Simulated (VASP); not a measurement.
# TlCuF3 in VASP: notebook

The runs below take TlCuF3 through single point, with PBEsol.

Everything below comes from runs of VASP 6.6.1. Logs are shortened: lines on timing, memory, paths and dates and some standing lists are left out, and cuts for length are marked.

## Step 1: The cell of the first run

Symmetry: P4/mmm, No. 123, tetragonal system. The conventional cell has a = 4.091 Å, b = 4.091 Å, c = 4.076 Å, α = 90.00°, β = 90.00°, γ = 90.00°. Within 3.8 Å of Tl (site symmetry 4/mmm) lie 12 F at 2.89 Å and 8 Cu at 3.54 Å. Cu (site symmetry 4/mmm) has 6 F at 2.04 to 2.05 Å within 2.7 Å. F (site symmetry 4/mmm) has 2 Cu at 2.04 Å within 2.7 Å. Within 2.7 Å of F (site symmetry mmm) lie 2 Cu at 2.05 Å.

## Step 2: Single point, PBEsol

Input file INCAR:

```
SYSTEM = TlCuF3
PREC = Accurate
ENCUT = 520
EDIFF = 1E-7
ISMEAR = -1
SIGMA = 0.1
LREAL = .FALSE.
LASPH = .TRUE.
NELM = 80
ALGO = Normal
ISIF = 2
LWAVE = .FALSE.
LCHARG = .FALSE.
GGA = PS
NBANDS = 30
```

Input file KPOINTS:

```
Automatic mesh
0
G
  6 6 6
  0 0 0
```

Input file POSCAR:

```
TlCuF3
1.0
    4.0905170000      0.0000000000      0.0000000000
    0.0000000000      4.0905170000      0.0000000000
    0.0000000000      0.0000000000      4.0763290000
Tl Cu F
1 1 3
Direct
    0.5000000000      0.5000000000      0.5000000000
    0.0000000000      0.0000000000      0.0000000000
    0.0000000000      0.0000000000      0.5000000000
    0.5000000000      0.0000000000      0.0000000000
    0.0000000000      0.5000000000      0.0000000000
```

Potentials or basis: VASP PAW PBE potentials, release 64 (Tl_d, Cu, F).

On the command line:

```sh
cat potpaw_PBE.64/Tl_d/POTCAR potpaw_PBE.64/Cu/POTCAR potpaw_PBE.64/F/POTCAR > POTCAR
mpirun -np 1 vasp_std > vasp.out
```

OUTCAR:

```text
SYSTEM = TlCuF3
   PREC = Accurate
   ENCUT = 520
   EDIFF = 1E-7
   ISMEAR = -1
   LREAL = .FALSE.
   LASPH = .TRUE.
   NELM = 80
   ISIF = 2
   GGA = PS

 ion  position               nearest neighbor table
   1  0.500  0.500  0.500-   4 2.89   5 2.89   4 2.89   5 2.89   4 2.89   4 2.89   5 2.89   5 2.89
                             3 2.89   3 2.89   3 2.89   3 2.89
   2  0.000  0.000  0.000-   3 2.04   3 2.04   5 2.05   4 2.05   5 2.05   4 2.05
   3  0.000  0.000  0.500-   2 2.04   2 2.04   1 2.89   1 2.89   1 2.89   1 2.89
   4  0.500  0.000  0.000-   2 2.05   2 2.05   1 2.89   1 2.89   1 2.89   1 2.89
   5  0.000  0.500  0.000-   2 2.05   2 2.05   1 2.89   1 2.89   1 2.89   1 2.89

  LATTYP: Found a simple tetragonal cell.
 ALAT       =     4.0905170000
 C/A-ratio  =     0.9965314898

  Lattice vectors:

 A1 = (   4.0905170000,   0.0000000000,   0.0000000000)
 A2 = (   0.0000000000,   4.0905170000,   0.0000000000)
 A3 = (   0.0000000000,   0.0000000000,   4.0763290000)

Analysis of symmetry for initial positions (statically):
=====================================================================
 Subroutine PRICEL returns:
 Original cell was already a primitive cell.

 Routine SETGRP: Setting up the symmetry group for a
 simple tetragonal supercell.

 Subroutine GETGRP returns: Found 16 space group operations
 (whereof 16 operations were pure point group operations)
 out of a pool of 16 trial point group operations.

The static configuration has the point symmetry D_4h.

Analysis of symmetry for dynamics (positions and initial velocities):
=====================================================================
 Subroutine PRICEL returns:
 Original cell was already a primitive cell.

 Routine SETGRP: Setting up the symmetry group for a
 simple tetragonal supercell.

 Subroutine GETGRP returns: Found 16 space group operations
 (whereof 16 operations were pure point group operations)
 out of a pool of 16 trial point group operations.

The dynamic configuration has the point symmetry D_4h.

 Subroutine INISYM returns: Found 16 space group operations
 (whereof 16 operations are pure point group operations),
 and found     1 'primitive' translations

----------------------------------------------------------------------------------------

                                     Primitive cell

  volume of cell :      68.2065

  direct lattice vectors                    reciprocal lattice vectors
     4.090517000  0.000000000  0.000000000     0.244467875  0.000000000  0.000000000
     0.000000000  4.090517000  0.000000000     0.000000000  0.244467875  0.000000000
     0.000000000  0.000000000  4.076329000     0.000000000  0.000000000  0.245318766

  length of vectors
     4.090517000  4.090517000  4.076329000     0.244467875  0.244467875  0.245318766

  position of ions in fractional coordinates (direct lattice)
     0.500000000  0.500000000  0.500000000
     0.000000000  0.000000000  0.000000000
     0.000000000  0.000000000  0.500000000
     0.500000000  0.000000000  0.000000000
     0.000000000  0.500000000  0.000000000

  ion indices of the primitive-cell ions
   primitive index   ion index
                 1           1
                 2           2
                 3           3
                 4           4
                 5           5

----------------------------------------------------------------------------------------

 KPOINTS: Automatic mesh

Automatic generation of k-mesh.
 Grid dimensions read from file:
 generate k-points for:    6    6    6

 Generating k-lattice:

  Cartesian coordinates                     Fractional coordinates (reciprocal lattice)
     0.040744646  0.000000000  0.000000000     0.166666667  0.000000000  0.000000000
     0.000000000  0.040744646  0.000000000     0.000000000  0.166666667  0.000000000
     0.000000000  0.000000000  0.040886461     0.000000000  0.000000000  0.166666667

  Length of vectors
     0.040744646  0.040744646  0.040886461

  Shift w.r.t. Gamma in fractional coordinates (k-lattice)
     0.000000000  0.000000000  0.000000000

 Subroutine IBZKPT returns following result:
 ===========================================

 Found     40 irreducible k-points:

 Following reciprocal coordinates:
            Coordinates               Weight
  0.000000  0.000000  0.000000      1.000000
  0.166667  0.000000  0.000000      4.000000
  0.333333  0.000000  0.000000      4.000000
  0.500000  0.000000  0.000000      2.000000
  0.166667  0.166667  0.000000      4.000000
  0.333333  0.166667  0.000000      8.000000
[... 16 lines left out ...]
  0.333333  0.000000  0.333333      8.000000
  0.500000  0.000000  0.333333      4.000000
 [... further k-points ...]
   k-points           NKPTS =     40   k-points in BZ     NKDIM =     40   number of bands    NBANDS=     30
   number of dos      NEDOS =    301   number of ions     NIONS =      5
   total plane-waves  NPLWV =  27000
   dimension x,y,z NGX =    30 NGY =   30 NGZ =   30
   dimension x,y,z NGXF=    60 NGYF=   60 NGZF=   60
   ions per type =               1   1   3
   NGX,Y,Z   is equivalent  to a cutoff of  12.19, 12.19, 12.23 a.u.
   NGXF,Y,Z  is equivalent  to a cutoff of  24.39, 24.39, 24.47 a.u.
 SYSTEM =  TlCuF3
   PREC   = accura    normal or accurate (medium, high low for compatibility)
   ISTART =      0    job   : 0-new  1-cont  2-samecut
   ICHARG =      2    charge: 1-file 2-atom 10-const
   ISPIN  =      1    spin polarized calculation?
   LNONCOLLINEAR =      F non collinear calculations
   LSORBIT =      F    spin-orbit coupling
   LASPH  =      T    aspherical Exc in radial PAW
   ENCUT  =  520.0 eV  38.22 Ry    6.18 a.u.   7.61  7.61  7.58*2*pi/ulx,y,z
   NELM   =     80;   NELMIN=  2; NELMDL= -5     # of ELM steps
   EDIFF  = 0.1E-06   stopping-criterion for ELM
   LREAL  =      F    real-space projection
   EDIFFG = 0.1E-05   stopping-criterion for IOM
   NSW    =      0    number of steps for IOM
   IBRION =     -1    ionic relax: 0-MD 1-quasi-New 2-CG
   NFREE  =      0    steps in history (QN), initial steepest desc. (CG)
   ISIF   =      2    stress and relaxation
   ISYM   =      2    0-nonsym 1-usesym 2-fastsym
   POTIM  = 0.5000    time-step for ionic-motion
   TEBEG  =    0.0;   TEEND  =   0.0 temperature during run
   PSTRESS=    0.0 pullay stress
   NELECT =      45.0000    total number of electrons
   NUPDOWN=      -1.0000    fix difference up-down
   EMIN   =  10.00;   EMAX   =-10.00  energy-range for DOS
   EFERMI =   0.00;   METHOD = LEGACY
   ISMEAR =    -1;   SIGMA  =   0.10  broadening in eV -4-tet -1-fermi 0-gaus
   EFERMI_NEDOS =   21; number of points for ismear=-14 and -15
   IALGO  =     38    algorithm
   IMIX   =      4    mixing-type and parameters
     AMIX     =   0.40;   BMIX     =  1.00
     AMIX_MAG =   1.60;   BMIX_MAG =  1.00
  volume/ion in A,a.u.               =      13.64        92.06
  Fermi-wavevector in a.u.,A,eV,Ry     =   1.425182  2.693204 27.635405  2.031145
  Thomas-Fermi vector in A             =   2.545594
   LORBIT       =      0    0 simple, 1 ext, 2 COOP (PROOUT), +10 PAW based schemes
   GGA     = PS    functional components
   LHFCALC =     F    Hartree Fock is set to
   AEXX    =    0.0000 exact exchange contribution
   IVDW    =     0    specifies the selected vdW correction
   LEPSILON=     F    determine dielectric tensor
   LRPA    =     F    only Hartree local field effects (RPA)
 non-spin polarized calculation
  energy-cutoff  :      520.00
  volume of cell :       68.21
 maximum number of plane-waves:      1856
   NGX = 15   NGY = 15   NGZ = 15

 number of electron      44.9999935 magnetization

 Free energy of the ion-electron system (eV)
  ---------------------------------------------------
  ext. energy  EPLUGINS =         0.00000000
  ---------------------------------------------------
  free energy    TOTEN  =       -20.84942555 eV

  energy without entropy =      -20.78321713  energy(sigma->0) =      -20.81632134

 E-fermi :   2.8304     XC(G=0): -10.8140

 val. band max:        2.6365971820   @ k =   0.1667   0.1667   0.5000
 cond. band min:       2.8461204704   @ k =   0.3333   0.3333   0.5000
 fundamental gap:      0.2095232885
 Fermi energy:         2.8304168815

 k-point     1 :       0.0000    0.0000    0.0000
  band No.  band energies     occupation
      1     -19.6676      2.00000
      2     -19.0332      2.00000
      3     -19.0176      2.00000
      4      -6.1091      2.00000
      5      -6.1064      2.00000
      6      -6.0137      2.00000
[... 22 lines left out ...]
     29      13.9688      0.00000
     30      18.1537      0.00000

 k-point     2 :       0.1667    0.0000    0.0000
  band No.  band energies     occupation
      1     -19.6253      2.00000
      2     -19.0500      2.00000
      3     -19.0250      2.00000
      4      -6.1298      2.00000
      5      -6.0795      2.00000
      6      -6.0466      2.00000
[... 22 lines left out ...]
     29      15.2262      0.00000
     30      16.8763      0.00000

 k-point     3 :       0.3333    0.0000    0.0000
  band No.  band energies     occupation
      1     -19.5220      2.00000
      2     -19.1205      2.00000
      3     -19.0218      2.00000
      4      -6.1722      2.00000
      5      -6.1099      2.00000
      6      -6.1086      2.00000
[... 22 lines left out ...]
     29      15.7094      0.00000
     30      15.9537      0.00000

 k-point     4 :       0.5000    0.0000    0.0000
  band No.  band energies     occupation
      1     -19.4493      2.00000
      2     -19.1771      2.00000
      3     -19.0197      2.00000
      4      -6.1932      2.00000
      5      -6.1403      2.00000
      6      -6.1390      2.00000
[... 616 lines left out ...]
     29      15.7562      0.00000
     30      15.7908      0.00000

 k-point    23 :       0.3333    0.0000    0.3333
  band No.  band energies     occupation
      1     -19.3874      2.00000
      2     -19.1383      2.00000
      3     -19.0805      2.00000
      4      -6.1486      2.00000
      5      -6.1018      2.00000
      6      -6.0948      2.00000
[... 22 lines left out ...]
     29      15.3894      0.00000
     30      15.9237      0.00000

 k-point    24 :       0.5000    0.0000    0.3333
  band No.  band energies     occupation
      1     -19.3204      2.00000
      2     -19.1638      2.00000
      3     -19.1033      2.00000
      4      -6.1492      2.00000
      5      -6.1263      2.00000
      6      -6.0948      2.00000
[... 22 lines left out ...]
     29      15.2234      0.00000
     30      15.2238      0.00000

 [... further k-points ...]

------------------------ aborting loop because EDIFF is reached ----------------------------------------

  FORCE on cell =-STRESS in cart. coord.  units (eV):
  Direction    XX          YY          ZZ          XY          YZ          ZX
  --------------------------------------------------------------------------------------
  -------------------------------------------------------------------------------------
  Total       -0.4498806     -0.4498806     -0.3875613      0.0000000     -0.0000000      0.0000000
  in kB      -10.5677412    -10.5677412     -9.1038549      0.0000000     -0.0000000      0.0000000
  external PRESSURE =     -10.0797791 kB  Pullay stress =       0.0000000 kB

 VOLUME and BASIS-vectors are now :
 -----------------------------------------------------------------------------
  energy-cutoff  :      520.00
  volume of cell :       68.21
      direct lattice vectors                 reciprocal lattice vectors
     4.090517000  0.000000000  0.000000000     0.244467875  0.000000000  0.000000000
     0.000000000  4.090517000  0.000000000     0.000000000  0.244467875  0.000000000
     0.000000000  0.000000000  4.076329000     0.000000000  0.000000000  0.245318766

 POSITION                                       TOTAL-FORCE (eV/Angst)
 -----------------------------------------------------------------------------------
      2.04526      2.04526      2.03816         0.000000      0.000000      0.000000
      0.00000      0.00000      0.00000         0.000000      0.000000      0.000000
      0.00000      0.00000      2.03816         0.000000      0.000000      0.000000
      2.04526      0.00000      0.00000         0.000000      0.000000      0.000000
      0.00000      2.04526      0.00000         0.000000      0.000000      0.000000
 -----------------------------------------------------------------------------------
    total drift:                                0.000000     -0.000000      0.000000

  FREE ENERGIE OF THE ION-ELECTRON SYSTEM (eV)
  ---------------------------------------------------
  free  energy   TOTEN  =       -20.8494255512 eV

  energy  without entropy=      -20.7832171323  energy(sigma->0) =      -20.81632134
```

Wall time 97 s (1 thread of Oxide Virtual Turin-like, shared host); peak memory 0.18 GiB.

Results:

| Property | Result |
| --- | --- |
| Free energy | -20.8494 eV |
| Pressure | -1.0 GPa |
| Band gap on the k mesh | zero (an odd number of electrons rules out a gap without spin polarisation) |

Levels at points of the mesh, in eV from the Fermi level:
| k point | band 18 | band 19 | band 20 | band 21 | band 22 | band 23 | band 24 | band 25 | band 26 | band 27 |
| --- | --- | --- | --- | --- | --- | --- | --- | --- | --- | --- |
| (0.00, 0.00, 0.00) | -3.07 | -1.80 | -1.80 | -1.80 | -1.53 | -1.52 | 5.35 | 8.17 | 8.17 | 8.21 |
| (0.50, 0.00, 0.00) | -1.81 | -1.52 | -1.24 | -1.23 | -0.63 | -0.61 | 3.56 | 7.78 | 7.82 | 8.16 |
| (0.50, 0.50, 0.00) | -1.44 | -1.22 | -1.22 | -1.16 | -0.34 | 0.52 | 5.02 | 5.02 | 7.41 | 8.05 |
| (0.00, 0.00, 0.50) | -1.80 | -1.52 | -1.23 | -1.23 | -0.63 | -0.59 | 3.56 | 7.78 | 7.78 | 8.17 |
| (0.50, 0.00, 0.50) | -1.44 | -1.21 | -1.21 | -1.16 | -0.35 | 0.54 | 5.02 | 5.04 | 7.37 | 8.07 |
| (0.50, 0.50, 0.50) | -2.17 | -1.10 | -1.10 | -1.10 | 0.52 | 0.54 | 6.55 | 6.57 | 6.57 | 9.29 |

Caveat: the PAW data sets were made with another functional, which shifts forces and pressure a little; spin-orbit coupling is left out, which moves the levels of the heavy elements; an odd number of electrons without spin polarisation forces a metal; a magnetic or distorted state may lie lower.

(Continued in part 2 of 2.)

The gap in the log of VASP goes by the Fermi energy; the results here count the filled bands.